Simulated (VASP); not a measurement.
# YTl (Pm-3m) in VASP: single point with PBEsol

Aim: the single point of YTl with PBEsol.

Everything below comes from runs of VASP 6.6.1. Logs are shortened: lines on timing, memory, paths and dates and some standing lists are left out, and cuts for length are marked.

## (1) The cell of the first run

Symmetry: Pm-3m, No. 221, cubic system. Conventional cell: a = 3.751 Å, b = 3.751 Å, c = 3.751 Å, α = 90.00°, β = 90.00°, γ = 90.00°. Y (site symmetry m-3m) has 8 Tl at 3.25 Å and 6 Y at 3.75 Å within 4.3 Å. Within 4.3 Å of Tl (site symmetry m-3m) lie 8 Y at 3.25 Å and 6 Tl at 3.75 Å.

## (2) Single point, PBEsol

The input, INCAR:

```
SYSTEM = YTl
ALGO     = Normal         ! electronic algorithm
EDIFF    = 1E-6           ! SCF threshold, eV
ENCUT    = 520            ! plane-wave cutoff, eV
GGA      = PS             ! functional
ISIF     = 2              ! what is computed and relaxed
ISMEAR   = 0              ! smearing method
LASPH    = .True.         ! aspherical terms in the spheres
LCHARG   = .True.         ! write CHGCAR
LELF     = .True.         ! ELF
LREAL    = .False.        ! projectors in reciprocal space
LVHAR    = .True.       
LWAVE    = .False.        ! write WAVECAR
NBANDS   = 19             ! bands
NELM     = 100            ! most SCF steps
PREC     = Accurate       ! precision mode
SIGMA    = 0.15           ! smearing width, eV
```

The input, KPOINTS:

```
k-points
0
Gamma
  12 12 12
  0 0 0
```

The input, POSCAR:

```
YTl
1.0
    3.7510000000      0.0000000000      0.0000000000
    0.0000000000      3.7510000000      0.0000000000
    0.0000000000      0.0000000000      3.7510000000
Y Tl
1 1
Direct
    0.5000000000      0.5000000000      0.5000000000
    0.0000000000      0.0000000000      0.0000000000
```

Potentials or basis: VASP PAW PBE potentials, release 64 (Y_sv, Tl_d).

Command:

```
> cat potpaw_PBE.64/Y_sv/POTCAR potpaw_PBE.64/Tl_d/POTCAR > POTCAR
> mpirun -np 1 vasp_std > vasp.out
```

OUTCAR:

```text
SYSTEM = YTl
   EDIFF = 1E-6
   ENCUT = 520
   GGA = PS
   ISIF = 2
   ISMEAR = 0
   LASPH = .True.
   LREAL = .False.
   NELM = 100
   PREC = Accurate

 ion  position               nearest neighbor table
   1  0.500  0.500  0.500-   2 3.25   2 3.25   2 3.25   2 3.25   2 3.25   2 3.25   2 3.25   2 3.25

   2  0.000  0.000  0.000-   1 3.25   1 3.25   1 3.25   1 3.25   1 3.25   1 3.25   1 3.25   1 3.25

  LATTYP: Found a simple cubic cell.
 ALAT       =     3.7510000000

  Lattice vectors:

 A1 = (   3.7510000000,   0.0000000000,   0.0000000000)
 A2 = (   0.0000000000,   3.7510000000,   0.0000000000)
 A3 = (   0.0000000000,   0.0000000000,   3.7510000000)

Analysis of symmetry for initial positions (statically):
=====================================================================
 Subroutine PRICEL returns:
 Original cell was already a primitive cell.

 Routine SETGRP: Setting up the symmetry group for a
 simple cubic supercell.

 Subroutine GETGRP returns: Found 48 space group operations
 (whereof 48 operations were pure point group operations)
 out of a pool of 48 trial point group operations.

The static configuration has the point symmetry O_h .

Analysis of symmetry for dynamics (positions and initial velocities):
=====================================================================
 Subroutine PRICEL returns:
 Original cell was already a primitive cell.

 Routine SETGRP: Setting up the symmetry group for a
 simple cubic supercell.

 Subroutine GETGRP returns: Found 48 space group operations
 (whereof 48 operations were pure point group operations)
 out of a pool of 48 trial point group operations.

The dynamic configuration has the point symmetry O_h .

 Subroutine INISYM returns: Found 48 space group operations
 (whereof 48 operations are pure point group operations),
 and found     1 'primitive' translations

----------------------------------------------------------------------------------------

                                     Primitive cell

  volume of cell :      52.7766

  direct lattice vectors                    reciprocal lattice vectors
     3.751000000  0.000000000  0.000000000     0.266595575  0.000000000  0.000000000
     0.000000000  3.751000000  0.000000000     0.000000000  0.266595575  0.000000000
     0.000000000  0.000000000  3.751000000     0.000000000  0.000000000  0.266595575

  length of vectors
     3.751000000  3.751000000  3.751000000     0.266595575  0.266595575  0.266595575

  position of ions in fractional coordinates (direct lattice)
     0.500000000  0.500000000  0.500000000
[... 73 lines left out ...]
   LNONCOLLINEAR =      F non collinear calculations
   LSORBIT =      F    spin-orbit coupling
   LASPH  =      T    aspherical Exc in radial PAW
   ENCUT  =  520.0 eV  38.22 Ry    6.18 a.u.   6.97  6.97  6.97*2*pi/ulx,y,z
   NELM   =    100;   NELMIN=  2; NELMDL= -5     # of ELM steps
   EDIFF  = 0.1E-05   stopping-criterion for ELM
   LREAL  =      F    real-space projection
   EDIFFG = 0.1E-04   stopping-criterion for IOM
   NSW    =      0    number of steps for IOM
   IBRION =     -1    ionic relax: 0-MD 1-quasi-New 2-CG
   NFREE  =      0    steps in history (QN), initial steepest desc. (CG)
   ISIF   =      2    stress and relaxation
   ISYM   =      2    0-nonsym 1-usesym 2-fastsym
   POTIM  = 0.5000    time-step for ionic-motion
   TEBEG  =    0.0;   TEEND  =   0.0 temperature during run
   PSTRESS=    0.0 pullay stress
   NELECT =      24.0000    total number of electrons
   NUPDOWN=      -1.0000    fix difference up-down
   EMIN   =  10.00;   EMAX   =-10.00  energy-range for DOS
   EFERMI =   0.00;   METHOD = LEGACY
   ISMEAR =     0;   SIGMA  =   0.15  broadening in eV -4-tet -1-fermi 0-gaus
   EFERMI_NEDOS =   21; number of points for ismear=-14 and -15
   IALGO  =     38    algorithm
   IMIX   =      4    mixing-type and parameters
     AMIX     =   0.40;   BMIX     =  1.00
     AMIX_MAG =   1.60;   BMIX_MAG =  1.00
  volume/ion in A,a.u.               =      26.39       178.08
  Fermi-wavevector in a.u.,A,eV,Ry     =   1.258920  2.379014 21.563600  1.584880
  Thomas-Fermi vector in A             =   2.392506
   LORBIT       =      0    0 simple, 1 ext, 2 COOP (PROOUT), +10 PAW based schemes
   GGA     = PS    functional components
   LHFCALC =     F    Hartree Fock is set to
   AEXX    =    0.0000 exact exchange contribution
   IVDW    =     0    specifies the selected vdW correction
   LEPSILON=     F    determine dielectric tensor
   LRPA    =     F    only Hartree local field effects (RPA)
 non-spin polarized calculation
 Gauss-broadening in eV      SIGMA  =   0.15
  energy-cutoff  :      520.00
  volume of cell :       52.78
 maximum number of plane-waves:      1452
 NGX is ok and might be reduce to    28
   NGX = 13   NGY = 13   NGZ = 13

 number of electron      24.0000011 magnetization

 Free energy of the ion-electron system (eV)
  ---------------------------------------------------
  ext. energy  EPLUGINS =         0.00000000
  ---------------------------------------------------
  free energy    TOTEN  =       -10.37994479 eV

  energy without entropy =      -10.36286935  energy(sigma->0) =      -10.37140707

 E-fermi :   5.9639     XC(G=0): -10.6229

 val. band max:        5.9569667717   @ k =   0.4167   0.0000   0.0000
 cond. band min:       5.9666371772   @ k =   0.5000   0.0000   0.0000
 fundamental gap:      0.0096704054
 Fermi energy:         5.9638587670

 k-point     1 :       0.0000    0.0000    0.0000
  band No.  band energies     occupation
      1     -36.9973      2.00000
      2     -16.9338      2.00000
      3     -16.9338      2.00000
      4     -16.9338      2.00000
      5      -5.7092      2.00000
      6      -5.7092      2.00000
[... 505 lines left out ...]
      6      -5.5860      2.00000
[... 11 lines left out ...]
     18      12.0638      0.00000
     19      12.7373      0.00000

 [... further k-points ...]
[... 5 lines left out ...]
  --------------------------------------------------------------------------------------
  -------------------------------------------------------------------------------------
  Total       -0.2598369     -0.2598369     -0.2598369      0.0000000      0.0000000      0.0000000
  in kB       -7.8880601     -7.8880601     -7.8880601      0.0000000      0.0000000      0.0000000
  external PRESSURE =      -7.8880601 kB  Pullay stress =       0.0000000 kB

 VOLUME and BASIS-vectors are now :
 -----------------------------------------------------------------------------
  energy-cutoff  :      520.00
  volume of cell :       52.78
      direct lattice vectors                 reciprocal lattice vectors
     3.751000000  0.000000000  0.000000000     0.266595575  0.000000000  0.000000000
     0.000000000  3.751000000  0.000000000     0.000000000  0.266595575  0.000000000
     0.000000000  0.000000000  3.751000000     0.000000000  0.000000000  0.266595575

 POSITION                                       TOTAL-FORCE (eV/Angst)
 -----------------------------------------------------------------------------------
      1.87550      1.87550      1.87550         0.000000      0.000000      0.000000
      0.00000      0.00000      0.00000         0.000000      0.000000      0.000000
 -----------------------------------------------------------------------------------
    total drift:                                0.000000      0.000000      0.000000

  FREE ENERGIE OF THE ION-ELECTRON SYSTEM (eV)
  ---------------------------------------------------
  free  energy   TOTEN  =       -10.3799447932 eV

  energy  without entropy=      -10.3628693451  energy(sigma->0) =      -10.37140707
```

OSZICAR:

```text
N       E                     dE             d eps       ncg     rms          rms(c)
DAV:   1     0.108285699283E+03    0.10829E+03   -0.12643E+04  3232   0.120E+03
DAV:   2    -0.576351239346E+01   -0.11405E+03   -0.11218E+03  3626   0.277E+02
DAV:   3    -0.108177326643E+02   -0.50542E+01   -0.49926E+01  5390   0.396E+01
DAV:   4    -0.109224249425E+02   -0.10469E+00   -0.10441E+00  3796   0.489E+00
DAV:   5    -0.109237741112E+02   -0.13492E-02   -0.13490E-02  3784   0.513E-01    0.253E+01
DAV:   6    -0.104696339607E+02    0.45414E+00   -0.52302E-01  3452   0.448E+00    0.163E+01
DAV:   7    -0.104005156119E+02    0.69118E-01   -0.67449E-01  3791   0.488E+00    0.241E+00
DAV:   8    -0.103835546517E+02    0.16961E-01   -0.17304E-01  3441   0.239E+00    0.802E-01
DAV:   9    -0.103800724790E+02    0.34822E-02   -0.17757E-02  3426   0.674E-01    0.159E-01
DAV:  10    -0.103800018685E+02    0.70611E-04   -0.50957E-04  3686   0.147E-01    0.219E-01
DAV:  11    -0.103799456694E+02    0.56199E-04   -0.40470E-04  3607   0.115E-01    0.926E-02
DAV:  12    -0.103799469367E+02   -0.12673E-05   -0.14126E-05  3816   0.225E-02    0.501E-02
DAV:  13    -0.103799454013E+02    0.15354E-05   -0.23285E-06  3448   0.830E-03    0.146E-02
DAV:  14    -0.103799447932E+02    0.60813E-06   -0.11710E-06  2688   0.637E-03
   1 F= -.10379945E+02 E0= -.10371407E+02  d E =-.170754E-01
```

stdout:

```text
POSCAR found type information on POSCAR Y Tl
 POSCAR found :  2 types and       2 ions
 scaLAPACK will be used
 -----------------------------------------------------------------------------
|                                                                             |
|                                                                             |
|     You enforced a specific xc type in the INCAR file but a different       |
|     I HOPE YOU KNOW WHAT YOU ARE DOING!                                     |
|                                                                             |
 -----------------------------------------------------------------------------

 LDA part: xc-table for (Slater+PW92), standard interpolation
 POSCAR, INCAR and KPOINTS ok, starting setup
 FFT: planning ... GRIDC
 FFT: planning ... GRID_SOFT
 FFT: planning ... GRID
 WAVECAR not read
 entering main loop
```

Run time: 2.1 min. Hardware: 1 thread of AMD EPYC 7R13, shared host; peak memory 0.21 GiB.

Results:

* Free energy: -10.3799 eV
* Pressure: -0.8 GPa
* Band gap on the k mesh: zero (band 12 reaches 6.11 eV, above the bottom of band 13 at 3.44 eV)

Caveat: the PAW data sets were made with another functional, which shifts forces and pressure a little; spin-orbit coupling is left out, which moves the levels of the heavy elements.
